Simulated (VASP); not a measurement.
# HCl (P1) in VASP: a series of runs, part 2 of 2

VASP 6.6.1.

**3. Single point, PBE+D3(BJ)**

INCAR reads:

```
SYSTEM = HCl
ALGO = Fast
EDIFF = 1E-6
ENCUT = 520
GGA = PE
ISIF = 2
ISMEAR = -1
IVDW = 12
LASPH = .TRUE.
LCHARG = .FALSE.
LREAL = Auto
LWAVE = .FALSE.
NBANDS = 46
NELM = 100
PREC = Accurate
SIGMA = 0.0388
```

KPOINTS reads:

```
Automatic mesh
0
Gamma
  2 2 2
  0.5 0.5 0.5
```

POSCAR reads:

```
HCl
1.0
    4.3203470000      5.8424950000     -4.4149410000
    4.3203470000     -5.8424950000      4.4149410000
   -4.3203470000     -5.8424950000     -4.4149410000
H Cl
8 8
Direct
    0.6153605812      0.0874152574      0.1824963333
    0.0934112167      0.0752877584      0.2155093354
    0.6799544095      0.6033673371      0.1982825125
    0.0137278071      0.3076554070     -0.0185846171
    0.5814798708     -0.0630519522      0.6322338235
    0.1776393090      0.0684436356      0.6482105977
    0.5796185284      0.3924081013      0.5600215292
    0.1698757800      0.6292982686      0.6491847074
    0.5112234198     -0.0104765399     -0.0063304451
    0.0330088009      0.0072991594      0.0462616488
    0.5057944453      0.5076176420      0.0270887665
   -0.0182736008      0.4476239130     -0.0199515609
    0.5114868350      0.0161064009      0.5212567078
    0.0067357160      0.0026166655      0.4796826582
    0.4902192907      0.4845471921      0.5173115608
   -0.0133267388      0.4922619798      0.4965423915
```

Potentials or basis: VASP PAW PBE potentials, release 64 (H, Cl).

On the command line:

```console
cat potpaw_PBE.64/H/POTCAR potpaw_PBE.64/Cl/POTCAR > POTCAR
mpirun -np 1 vasp_std > vasp.out
```

It took 68 s on 1 thread of Intel Xeon 6975P-C (Granite Rapids), shared host; peak memory 0.52 GiB.

It converged, with:

| Item | Value |
| --- | --- |
| Free energy | -50.0299 eV |
| Pressure | -1.0 GPa |
| Largest force | 2.010 eV/Å |
| Band gap on the k mesh | 5.07 eV (least direct gap 5.07 eV) |
| Dispersion energy per atom | -0.053 eV |

Forces on the atoms (eV/Å):
```
H   -0.145  1.563  1.255
H   -0.118 -0.634 -0.396
H   -0.124  0.150  0.256
H    0.441 -0.959  0.689
H   -0.019  0.025 -0.239
H   -0.021  0.089  0.203
H    0.079 -0.170  0.029
H   -0.251  0.101  0.144
Cl   0.129 -1.555 -1.214
Cl   0.165  0.608  0.461
Cl   0.116 -0.119 -0.282
Cl  -0.430  0.928 -0.749
Cl   0.013  0.041  0.274
Cl   0.009 -0.103 -0.211
Cl  -0.057  0.166 -0.090
Cl   0.212 -0.131 -0.130
```

Stress tensor (GPa, compression positive):
```
-0.48  0.32  0.00
 0.32 -1.20 -0.19
 0.00 -0.19 -1.35
```

Levels at points of the mesh, in eV from the valence-band top:
```csv
k point,band 29,band 30,band 31,band 32,band 33,band 34,band 35,band 36
"(0.25, 0.25, 0.25)",-0.36,-0.30,-0.09,-0.03,5.44,6.10,6.22,6.65
```

Caveat: the atoms stand as in a frame of molecular dynamics; a shifted mesh leaves out Γ, where band edges can lie; forces of over 1 eV/Å act on the atoms, so gaps and moduli don't describe the material at rest.

**4. Single point, PBE+D3(BJ)**

INCAR reads:

```
ALGO = Fast
EDIFF = 1E-6
ENCUT = 520
GGA = PE
ISIF = 2
ISMEAR = -1
IVDW = 12
LASPH = T
LCHARG = F
LREAL = Auto
LWAVE = F
NBANDS = 46
NELM = 100
PREC = Accurate
SIGMA = 0.0388
```

KPOINTS is that of step 3.

POSCAR reads:

```
HCl
1.0
    4.3347850000      5.8620210000     -4.4296960000
    4.3347850000     -5.8620210000      4.4296960000
   -4.3347850000     -5.8620210000     -4.4296960000
H Cl
8 8
Direct
    0.6017732846      0.1361216282      0.1345568003
    0.0272879246      0.0378177901      0.1986369048
    0.6840499100      0.6254913457      0.2043448042
   -0.0513094311      0.2486782181     -0.0860824107
    0.5991467229     -0.0356047274      0.6512169321
    0.2054672663      0.0782295679      0.6122356198
    0.5387892949      0.3493110185      0.5560042578
    0.1108659561      0.5644939773      0.6741275770
    0.5035656497     -0.0209004260     -0.0141843317
    0.0522420916      0.0173226047      0.0734613140
    0.4957392407      0.5072141500      0.0450110706
   -0.0348767236      0.4100947726     -0.0398385224
    0.5058582709      0.0178759915      0.5253071201
    0.0046392987      0.0064393982      0.4788709865
    0.4975763084      0.4774282123      0.5270420496
   -0.0240435415      0.4869729903      0.4863319936
```

Potentials or basis: VASP PAW PBE potentials, release 64 (H, Cl).

On the command line:

```console
cat potpaw_PBE.64/H/POTCAR potpaw_PBE.64/Cl/POTCAR > POTCAR
mpirun -np 1 vasp_std > vasp.out
```

OUTCAR:

```text
EDIFF = 1E-6
   ENCUT = 520
   GGA = PE
   ISIF = 2
   ISMEAR = -1
   IVDW = 12
   LASPH = T
   LREAL = Auto
   NELM = 100
   PREC = Accurate
 IVDW          = 12

 ion  position               nearest neighbor table
   1  0.602  0.136  0.135-   9 1.36
   2  0.027  0.038  0.199-  10 1.20
   3  0.684  0.625  0.204-  11 1.31
   4  0.949  0.249  0.914-  12 1.33
   5  0.599  0.964  0.651-  13 1.27
[... 409 lines left out ...]
  -------------------------------------------------------------------------------------
  Total      -0.65597    -1.79805    -3.25162     3.16770     0.14983     1.08186
  in kB      -2.33423    -6.39827   -11.57076    11.27213     0.53317     3.84974
  external pressure =       -6.77 kB  Pullay stress =        0.00 kB

 VOLUME and BASIS-vectors are now :
 -----------------------------------------------------------------------------
  energy-cutoff  :      520.00
  volume of cell :      450.24
      direct lattice vectors                 reciprocal lattice vectors
     4.334785000  5.862021000 -4.429696000     0.115345974  0.000000000 -0.112874563
     4.334785000 -5.862021000  4.429696000     0.115345974 -0.085294816  0.000000000
    -4.334785000 -5.862021000 -4.429696000     0.000000000 -0.085294816 -0.112874563

 POSITION                                       TOTAL-FORCE (eV/Angst)
 -----------------------------------------------------------------------------------
      2.61534      1.94088     -2.65874        -0.600456      1.569308      0.534591
     -0.57883     -1.22614     -0.83326        -1.579235     -2.883221     -0.998505
      4.79079     -0.85460     -1.16458        -0.288829      0.212657      0.413319
      1.22870     -1.25392     -7.14922         0.502788     -1.012926      0.207366
      3.95473     -5.95854     -1.26675        -0.181248     -0.006957     -0.492792
     -1.42414     -2.84307     -3.27564        -0.277652      0.081307      0.481204
[... 8 lines left out ...]
      1.94182     -2.97142     -2.42389        -0.193431      0.258422     -0.271189
      4.23334      0.01554     -4.32035         0.191716     -0.650925     -0.920642
 -----------------------------------------------------------------------------------
    total drift:                                0.002248      0.001374      0.002717

  FREE ENERGIE OF THE ION-ELECTRON SYSTEM (eV)
  ---------------------------------------------------
  free  energy   TOTEN  =       -49.8646294586 eV

  energy  without entropy=      -49.8646294586  energy(sigma->0) =      -49.86462946
```

Wall time 57 s (1 thread of Intel Xeon 6975P-C (Granite Rapids), shared host); peak memory 0.52 GiB.

Results:

```
Free energy                : -49.8646 eV
Pressure                   : -0.7 GPa
Largest force              : 3.550 eV/Å
Band gap on the k mesh     : 5.28 eV
Dispersion energy per atom : -0.054 eV
```

Forces in eV/Å, atoms in the order of the input:
```
H   -0.600  1.569  0.535
H   -1.579 -2.883 -0.999
H   -0.289  0.213  0.413
H    0.503 -1.013  0.207
H   -0.181 -0.007 -0.493
H   -0.278  0.081  0.481
H    0.244 -0.278  0.193
H   -0.212  0.638  0.937
Cl   0.595 -1.588 -0.524
Cl   1.617  2.967  1.086
Cl   0.300 -0.164 -0.468
Cl  -0.384  0.860 -0.330
Cl   0.072  0.114  0.639
Cl   0.196 -0.118 -0.486
Cl  -0.193  0.258 -0.271
Cl   0.192 -0.651 -0.921
```

Stress tensor (GPa, compression positive):
```
-0.23  1.13  0.38
 1.13 -0.64  0.05
 0.38  0.05 -1.16
```

Levels at points of the mesh, in eV from the valence-band top:
```csv
k point,band 29,band 30,band 31,band 32,band 33,band 34,band 35,band 36
"(0.25, 0.25, 0.25)",-0.21,-0.17,-0.13,0.00,5.67,6.05,6.30,6.64
```

Caveat: the atoms stand as in a frame of molecular dynamics; a shifted mesh leaves out Γ, where band edges can lie; forces of over 1 eV/Å act on the atoms, so gaps and moduli don't describe the material at rest.

**5. The runs side by side**

| cell | gap on the mesh (eV) | pressure (GPa) | largest force (eV/Å) |
| --- | --- | --- | --- |
| a = 8.401 Å, angles 93.2, 117.4, 118.9°, 16 atoms, atomic positions A | 5.35 | -1.0 | 1.39 |
| a = 8.502 Å, angles 93.2, 117.4, 118.9°, 16 atoms, atomic positions B | 5.07 | -1.0 | 2.01 |
| a = 8.531 Å, angles 93.2, 117.4, 118.9°, 16 atoms, atomic positions C | 5.28 | -0.7 | 3.55 |

Alike in all rows: task single point; level PBE+D3(BJ); potentials or basis VASP PAW PBE potentials, release 64 (H, Cl); no spin polarisation; k mesh 2 × 2 × 2, shifted; cutoff (eV) 520; smearing fermi-dirac 0.0388 eV.

Caveats: the atoms stand as in a frame of molecular dynamics; a shifted mesh leaves out Γ, where band edges can lie; forces of over 1 eV/Å act on the atoms, so gaps and moduli don't describe the material at rest.

Total energies depend on the potentials used, so only differences within one code and one set of settings carry meaning.
